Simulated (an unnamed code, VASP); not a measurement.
**Cross-check of Al2O3 (glassy Al2O3) between VASP and the unnamed code**

Wanted: the spread between two codes on one cell, functional and k mesh. Of the first pair: The structure shown is the start of the unnamed-code relaxation below; VASP solves that cell, so the two are compared at the walk's first step.

Method: plane waves, with VASP 6.6.1 beside it; PBE, in the unnamed code.

## 1. The structure

The cell holds 180 atoms: 72 Al and 108 O. Cell: a = 12.596 Å, b = 12.596 Å, c = 12.596 Å, α = 90.0°, β = 90.0°, γ = 90.0°. As first built, before any earlier steps moved the atoms or strained the cell (in the runner's words): 180 atoms (72 Al, 108 O) placed at random at 3.05 g/cm^3, melted at 4500 K for 20 ps at fixed volume with the Morse and Coulomb pair potential with partial charges (Pedone, Malavasi, Menziani, Cormack and Segre, J. Phys. Chem. B 110, 11780 (2006)). Quenched from 4500 K to 300 K at 20 K/ps and fixed volume, held 5 ps. The density is a measured one. The cell carries charge −1.

## 2. The unnamed code: relaxation, PBE

The unnamed code runs on its PAW soft_1 files.

The two programs are compared at the cell with which this relaxation starts, whose forces are those of its first step.

Input file input.yaml:

```yaml
crystal:
  lattice:
    - [12.5958, 0.0, 0.0]
    - [0.0, 12.5958, 0.0]
    - [0.0, 0.0, 12.5958]
  atoms:
    - { symbol: Al, position: [0.10801, 0.34635, 0.83573] }
    - { symbol: Al, position: [0.62816, 0.67616, 0.24104] }
    - { symbol: Al, position: [0.86429, 0.35844, 0.75667] }
    - { symbol: Al, position: [0.92712, 0.41649, 0.98235] }
    - { symbol: Al, position: [0.47346, 0.65772, 0.40372] }
    - { symbol: Al, position: [0.23001, 0.57131, 0.77563] }
    - { symbol: Al, position: [0.95056, 0.80311, 0.67959] }
    - { symbol: Al, position: [0.31918, 0.53492, 0.01214] }
    - { symbol: Al, position: [0.53543, 0.66038, 0.95613] }
    - { symbol: Al, position: [0.81385, 0.53262, 0.3231] }
    - { symbol: Al, position: [0.22998, 0.12313, 0.81632] }
    - { symbol: Al, position: [0.31479, 0.92933, 0.12553] }
    - { symbol: Al, position: [0.00347, 0.14552, 0.72929] }
    - { symbol: Al, position: [0.14456, 0.92725, 0.95786] }
    - { symbol: Al, position: [0.43015, 0.24571, 0.78875] }
    - { symbol: Al, position: [0.11536, 0.41119, 0.488] }
    - { symbol: Al, position: [0.44852, 0.08394, 0.53317] }
    - { symbol: Al, position: [0.51461, 0.4092, 0.97067] }
    - { symbol: Al, position: [0.81358, 0.58311, 0.6847] }
    - { symbol: Al, position: [0.92987, 0.06153, 0.48561] }
    - { symbol: Al, position: [0.6786, 0.53615, 0.84857] }
    - { symbol: Al, position: [0.10768, 0.62782, 0.44144] }
    - { symbol: Al, position: [0.67446, 0.1822, 0.77466] }
    - { symbol: Al, position: [0.78556, 0.15805, 0.59396] }
    - { symbol: Al, position: [0.55445, 0.87045, 0.09424] }
    - { symbol: Al, position: [0.60009, 0.39475, 0.69498] }
    - { symbol: Al, position: [0.18384, 0.76087, 0.63495] }
    - { symbol: Al, position: [0.91403, 0.94387, 0.88339] }
    - { symbol: Al, position: [0.89099, 0.74519, 0.35888] }
    - { symbol: Al, position: [0.41426, 0.15177, 0.18967] }
[... 144 atom lines left out ...]
    - { symbol: O, position: [0.20548, 0.88636, 0.39795] }
    - { symbol: O, position: [0.8767, 0.72812, 0.22137] }
    - { symbol: O, position: [0.46275, 0.84446, 0.20212] }
    - { symbol: O, position: [0.01012, 0.09322, 0.14323] }
    - { symbol: O, position: [0.00769, 0.92539, 0.99326] }
    - { symbol: O, position: [0.06859, 0.8374, 0.60536] }
total_charge: -1
kpoints:
  mp_grid: { grid: [1, 1, 1] }
hamiltonian:
  xc: pbe
  pseudopotentials: { kind: paw, paw: { folder: soft_1 } }
scf:
  occupations: { method: fermi_dirac, width: 0.01 }
  lower_state_search: "off"
output:
  forces: true
magnetization:
  spin_polarized: true
  initial_magnetization: 1
relax:
  f_tol: 0.05
  max_steps: 90
```

Command:

```console
dft run input.yaml --threads 4 --pin off --max-ram 15872MiB --backend cpu --events-out ev --progress --plain --runs-dir out
```

Numbers of over 12 decimals in the logs are rounded to 6 here.

Output:

```text
Engine: dft, aarch64-unknown-linux-gnu
Pseudopotentials: kind: paw
Pseudopotential: Al, paw, valence charge 3, recommended cutoff 420 eV (normal), soft_1/Al.paw
Pseudopotential: O, paw, valence charge 6, recommended cutoff 420 eV (normal), soft_1/O.paw
Functional definition: PBE
  parameter kappa = 0.804
  parameter beta = 0.066725
  exchange = pbe_x(kappa = kappa, mu = beta*pi^2/3)
  correlation = pbe_c(beta = beta)
Crystal: 180 atoms, lattice volume = 1998.376 Å³
Basis set: ecut = 420 eV, 39127 PW (Γ), exchange–correlation on 180×180×180 points (8 copies of the dense FFT grid, shifted against one another)
Bands: 613, of which v1, the nominal top of the filled ones, is band 433 counted from 1 (432 counted from 0)
Symmetry: 1 space group operations
Space group: P1 (ITA 1), of the structure as read, at distance tolerance 1.3e-4 Å
Magnetic group: BNS 1.1 (UNI 1), of the structure as read, at distance tolerance 1.3e-4 Å
k-points: 1
Non-local potential: Al, projectors of the file, l = 0: 2, l = 1: 2, l = 2: 1
Non-local potential: O, projectors of the file, l = 0: 2, l = 1: 2, l = 2: 1
PAW form: soft (Blöchl's): semilocal exchange-correlation on the pseudo side does not see the compensation charge
PAW one-centre angular grid: Al, 110 points (default); XC on 64 Gauss nodes
PAW one-centre angular grid: O, 110 points (default); XC on 64 Gauss nodes
Initial density: superposition of atomic densities (chi_scale 0.1, normalization cell, long waves kept (reshape's long-wave potential 0.07 eV rms))
Starting moments: Σ|m| = 1 μB on 180 of 180 sites
Initial wavefunctions: pseudopotential atomic-orbital guess
Functional: x = pbe(κ = 0.804, μ = 0.219515), c = pbe(β = 0.066725)
SCF iter   1: F=—  HF=-100308.345459 eV  |F-HF|=—  |Δ(HF+E_count)|=         —  Δρ=6.31e-2 (↑6.26e-2 ↓6.31e-2)  dr2=3.25e2  dr2_m=1.57e-3  M=1.000 μB ∫|m|=1.002 μB  β_m=1.00  ethr=3.10e-3  ⟨swp⟩=6.0  Hψ=5264  notcnv=0  defer=82
preconditioner: auto → Resta (q_TF=auto, 2.373 Å⁻¹)  ε∞=3.1  [insulator: Δε(μ)=1.368 eV  Ē_g=16.765 eV  σ=0.010 eV  W_gap=1.00  n_scr=460 (ndim 8)  ℏωp=24.4 eV  f_vac=0.004  D(μ)=0.00/eV (n_scr^D=0)  ε∞_Penn≈3.1]
spin=Collinear: Resta preconditioning applied to the charge; magnetization (m = ρ↑ − ρ↓) channel mixes plain (no charge-response kernel on spin).
SCF iter   2: F=—  HF=-100237.870219 eV  |F-HF|=—  |Δ(HF+E_count)|=         —  Δρ=2.76e-2 (↑2.76e-2 ↓2.76e-2)  dr2=7.19e1  dr2_m=5.34e-4  M=0.534 μB ∫|m|=0.572 μB  β_m=0.30  ethr=3.10e-3  ⟨swp⟩=2.0  Hψ=2288  notcnv=0  defer=348
Mixer restart at iter 2: flushing history
SCF iter   3: F=—  HF=-100225.006922 eV  |F-HF|=—  |Δ(HF+E_count)|=    1.29e1  Δρ=1.78e-2 (↑1.78e-2 ↓1.78e-2)  dr2=2.49e1  dr2_m=3.90e-4  M=0.510 μB ∫|m|=0.542 μB  β_m=0.30  ethr=3.10e-3  ⟨swp⟩=2.5  Hψ=1854  notcnv=0  defer=348
SCF iter   4: F=—  HF=-100220.692033 eV  |F-HF|=—  |Δ(HF+E_count)|=    4.31e0  Δρ=1.07e-2 (↑1.07e-2 ↓1.06e-2)  dr2=4.45e0  dr2_m=1.86e-4  M=0.492 μB ∫|m|=0.537 μB  β_m=0.30  ethr=2.88e-3  ⟨swp⟩=2.5  Hψ=1838  notcnv=0  defer=348
SCF iter   5: F=—  HF=-100220.650978 eV  |F-HF|=—  |Δ(HF+E_count)|=   4.11e-2  Δρ=1.38e-3 (↑1.35e-3 ↓1.38e-3)  dr2=1.06e-1  dr2_m=1.11e-4  M=0.445 μB ∫|m|=0.475 μB  β_m=0.30  ethr=5.15e-4  ⟨swp⟩=3.5  Hψ=1868  notcnv=0  defer=348
SCF iter   6: F=—  HF=-100220.705996 eV  |F-HF|=—  |Δ(HF+E_count)|=   5.50e-2  Δρ=1.05e-3 (↑1.03e-3 ↓1.05e-3)  dr2=5.30e-2  dr2_m=6.74e-5  M=0.428 μB ∫|m|=0.457 μB  β_m=0.30  ethr=1.23e-5  ⟨swp⟩=2.0  Hψ=924  notcnv=0  defer=348
SCF iter   7: F=—  HF=-100220.770830 eV  |F-HF|=—  |Δ(HF+E_count)|=   6.48e-2  Δρ=3.16e-4 (↑2.94e-4 ↓3.16e-4)  dr2=6.96e-3  dr2_m=5.00e-5  M=0.398 μB ∫|m|=0.426 μB  β_m=0.30  ethr=6.12e-6  ⟨swp⟩=3.0  Hψ=1717  notcnv=0  defer=348
Mixer restart at iter 7: flushing history
spin-set hold released at iteration 7 (site moments contracting): the magnetisation degrees of freedom join the quasi-Newton model from the next iteration; the mixer history was flushed
SCF iter   8: F=—  HF=-100220.774120 eV  |F-HF|=—  |Δ(HF+E_count)|=   3.29e-3  Δρ=2.29e-4 (↑2.12e-4 ↓2.29e-4)  dr2=4.16e-3  dr2_m=3.30e-5  M=0.383 μB ∫|m|=0.409 μB  β_m=0.65  ethr=8.05e-7  ⟨swp⟩=2.0  Hψ=894  notcnv=0  defer=348
SCF iter   9: F=—  HF=-100220.780735 eV  |F-HF|=—  |Δ(HF+E_count)|=   6.61e-3  Δρ=8.82e-5 (↑8.82e-5 ↓8.70e-5)  dr2=6.55e-4  dr2_m=7.04e-6  M=0.318 μB ∫|m|=0.338 μB  β_m=0.64  ethr=4.81e-7  ⟨swp⟩=3.0  Hψ=1716  notcnv=0  defer=348
SCF iter  10: F=—  HF=-100220.781439 eV  |F-HF|=—  |Δ(HF+E_count)|=   7.04e-4  Δρ=3.18e-5 (↑3.18e-5 ↓2.45e-5)  dr2=3.71e-5  dr2_m=3.98e-6  M=0.274 μB ∫|m|=0.291 μB  β_m=0.76  ethr=7.58e-8  ⟨swp⟩=3.0  Hψ=1570  notcnv=0  defer=348
iter 11 did not close the SCF: its close was put off for a magnetic moment that had not settled (scf_convergence_deferred on its scf_iter line)
[...]
- { symbol: O, position: [0.448268, 0.531654, 0.962651] }
    - { symbol: O, position: [0.193942, 0.990192, 0.077013] }
    - { symbol: O, position: [0.660869, 0.858907, 0.757685] }
    - { symbol: O, position: [0.784504, 0.246863, 0.478763] }
    - { symbol: O, position: [0.908000, 0.285226, 0.041201] }
    - { symbol: O, position: [0.855706, 0.890641, 0.641223] }
    - { symbol: O, position: [0.308376, 0.170321, 0.090775] }
    - { symbol: O, position: [0.914340, 0.473679, 0.694939] }
    - { symbol: O, position: [0.435413, 0.298121, 0.926309] }
    - { symbol: O, position: [0.991708, 0.282429, 0.778117] }
    - { symbol: O, position: [0.193815, 0.791784, 0.934970] }
    - { symbol: O, position: [0.266559, 0.800842, 0.155425] }
    - { symbol: O, position: [0.988118, 0.391101, 0.431534] }
    - { symbol: O, position: [0.812579, 0.636375, 0.417668] }
    - { symbol: O, position: [0.871742, 0.514480, 0.066841] }
    - { symbol: O, position: [0.384190, 0.015924, 0.425199] }
    - { symbol: O, position: [0.122593, 0.465767, 0.184315] }
    - { symbol: O, position: [0.783177, 0.941053, 0.927004] }
    - { symbol: O, position: [0.360554, 0.672110, 0.315157] }
    - { symbol: O, position: [0.667665, 0.788326, 0.165741] }
    - { symbol: O, position: [0.609310, 0.701640, 0.381693] }
    - { symbol: O, position: [0.071431, 0.674120, 0.097361] }
    - { symbol: O, position: [0.200286, 0.243600, 0.893239] }
    - { symbol: O, position: [0.486536, 0.471023, 0.663781] }
[...]
- { symbol: O, position: [0.941861, 0.542568, 0.262637] }
    - { symbol: O, position: [0.493269, 0.752127, 0.653600] }
    - { symbol: O, position: [0.205436, 0.886484, 0.398121] }
    - { symbol: O, position: [0.876797, 0.728242, 0.221356] }
    - { symbol: O, position: [0.462856, 0.844358, 0.202165] }
    - { symbol: O, position: [0.010114, 0.093203, 0.143288] }
    - { symbol: O, position: [0.0076733, 0.925371, 0.993352] }
    - { symbol: O, position: [0.068665, 0.837442, 0.605430] }
```

Run time: 3.4 min. Hardware: 4 threads of Arm Neoverse V1, shared host; peak memory 5.5 GiB.

## 3. VASP: single point, PBE, start cell, pair 1

The same cell, functional, mesh and smearing now go to VASP, with its own data sets.

Lines of VASP's logs that name or quote its potential files are left out.

Input file INCAR:

```
SYSTEM = Al2O3
PREC = Accurate
ENCUT = 520
EDIFF = 1E-06
NELM = 200
ISMEAR = -1
SIGMA = 0.01
LREAL = Auto
ALGO = Normal
GGA = PE
NELECT = 865
NBANDS = 558
ISPIN = 2
MAGMOM = 0 0 0 0 0 0 0 0 0 0 0 0 0 0 0 0 0 0 0 0 0 0 0 0 0 0 0 0 0 0 0 0 0 0 0 0 0 0 0 0 0 0 0 0 0 0 0 0 0 0 0 0 0 0 0 0 0 0 0 0 0 0 0 0 0 0 0 0 0 0 0 0 0 0 0 0 0 0 0 0 0 0 0 0 0 0 0 0 0 0 0 0 0 0 0 0 0 0 0 0 0 0 0 0 0 0 0 0 0 0 0 0 0 0 0 0 0 0 0 0 0 0 0 0 0 0 0 0 0 0 0 0 0 0 0 0 0 0 0 0 0 0 0 0 0 0 0 0 0 0 0 0 0 0 0 0 0 0 0 0 0 0 0 0 0 0 0 0 0 0 0 0 0 0 0 0 0 0 0 0
LORBIT = 11
LWAVE = .FALSE.
LCHARG = .FALSE.
ISIF = 2
LASPH = .TRUE.
GGA_COMPAT = .FALSE.
```

Input file POSCAR:

```
Al2O3
1.0
   12.5958000000      0.0000000000      0.0000000000
    0.0000000000     12.5958000000      0.0000000000
    0.0000000000      0.0000000000     12.5958000000
Al O
72 108
Direct
    0.1080121945      0.3463535464      0.8357309579
    0.6281617682      0.6761618952      0.2410406643
    0.8642880960      0.3584369393      0.7566728592
    0.9271185633      0.4164880357      0.9823512599
    0.4734594071      0.6577192397      0.4037218755
    0.2300131790      0.5713094841      0.7756315597
    0.9505628860      0.8031089728      0.6795916099
    0.3191778212      0.5349164007      0.0121389670
    0.5354324457      0.6603788564      0.9561282332
    0.8138506486      0.5326219851      0.3230997634
    0.2299814224      0.1231283444      0.8163197256
    0.3147874688      0.9293335874      0.1255339081
    0.0034694104      0.1455167596      0.7292907160
    0.1445561219      0.9272535290      0.9578589689
    0.4301513203      0.2457088871      0.7887470427
    0.1153638514      0.4111926198      0.4880039378
    0.4485225234      0.0839406786      0.5331697868
    0.5146080440      0.4091998920      0.9706727639
    0.8135807174      0.5831070674      0.6846964861
    0.9298734499      0.0615284460      0.4856063132
    0.6785992156      0.5361469696      0.8485685705
    0.1076787501      0.6278203846      0.4414407977
    0.6744629162      0.1822035917      0.7746629829
    0.7855634418      0.1580526842      0.5939598914
    0.5544467203      0.8704488798      0.0942377618
    0.6000889185      0.3947506312      0.6949776910
    0.1838390575      0.7608726718      0.6349497452
    0.9140268979      0.9438701789      0.8833897013
    0.8909874720      0.7451928421      0.3588815319
    0.4142571333      0.1517728132      0.1896663967
[... 144 atom lines left out ...]
    0.2054811921      0.8863589450      0.3979501104
    0.8766969942      0.7281236603      0.2213674399
    0.4627494879      0.8444560885      0.2021229299
    0.0101224218      0.0932215500      0.1432302831
    0.0076930405      0.9253878277      0.9932596580
    0.0685863542      0.8373981803      0.6053605170
```

Input file KPOINTS:

```
Automatic mesh
0
Gamma
1 1 1
0 0 0
```

PAW data sets: Al and O (PBE family, release 64).

Command:

```console
export OMP_NUM_THREADS=3
mpirun -np 1 vasp_gam
```

Output:

```text
[banner, memory and clock lines left out]
running    1 mpi-ranks, on    1 nodes
[...]
Offloading initialized ...    1 GPUs detected
[...]
LDA part: xc-table for (Slater+PW92), standard interpolation
 POSCAR, INCAR and KPOINTS ok, starting setup
[...]
entering main loop
       N       E                     dE             d eps       ncg     rms          rms(c)
DAV:   1     0.737211675377E+04    0.73721E+04   -0.50597E+05  2264   0.153E+03
DAV:   2    -0.841580851973E+03   -0.82137E+04   -0.79277E+04  2748   0.363E+02
DAV:   3    -0.149382032948E+04   -0.65224E+03   -0.64744E+03  2624   0.107E+02
DAV:   4    -0.150582815173E+04   -0.12008E+02   -0.11950E+02  2624   0.160E+01
DAV:   5    -0.150605275697E+04   -0.22461E+00   -0.22426E+00  2600   0.211E+00BRMIX: very serious problems
 the old and the new charge density differ
 old charge density:   864.00000 new  865.00000
    0.822E+01
DAV:   6    -0.131543709930E+04    0.19062E+03   -0.82009E+02  2504   0.367E+01    0.292E+01
DAV:   7    -0.131504329028E+04    0.39381E+00   -0.18922E+01  2608   0.620E+00    0.159E+01
DAV:   8    -0.131450388893E+04    0.53940E+00   -0.26483E+00  2632   0.325E+00    0.546E+00
DAV:   9    -0.131459313270E+04   -0.89244E-01   -0.66429E-01  2656   0.174E+00    0.144E+00
[...]
DAV:  16    -0.131466386491E+04   -0.14769E-04   -0.99723E-05  2528   0.229E-02    0.124E-02
DAV:  17    -0.131466386549E+04   -0.57808E-06   -0.28394E-05  2664   0.103E-02    0.815E-03
DAV:  18    -0.131466386534E+04    0.15257E-06   -0.90538E-06  2528   0.551E-03
   1 F= -.13146639E+04 E0= -.13146569E+04  d E =-.138629E-01  mag=    -0.0005
```

Parts of OUTCAR (step 3):

```text
 magnetization (x)
# of ion       s       p       d       tot
------------------------------------------
    1       -0.000  -0.000   0.000  -0.000
    2       -0.000  -0.000   0.000  -0.000
    3       -0.000  -0.000   0.000  -0.000
    4       -0.000  -0.000   0.000  -0.000
    5       -0.000  -0.000   0.000  -0.000
    6       -0.000  -0.000   0.000  -0.000
[...]
178       -0.000   0.000   0.000  -0.000
  179       -0.000   0.000   0.000  -0.000
  180       -0.000   0.000   0.000  -0.000
--------------------------------------------------
tot         -0.000   0.000   0.000  -0.000
```

This run allows spin, but its moments start at zero, where symmetry between the spins tends to hold them. Its electron count is odd, so without a moment it is a metal by construction.

(Continued in part 2 of 2.)

[Lines on the potential files, build, host, timing and source positions are cut from VASP's logs without a mark.]

[Logs are printed without paths, hosts, clocks, repeated set-up lines and the standing remarks that a program may print on its own settings, such as how far it seeks lower states.]

[Hosts, paths, dates, database ids (printed as entryN), source tags and the programs' standing remarks are cut or masked in the printed files.]

[VASP runs that did not converge can be left out without a line of their own.]
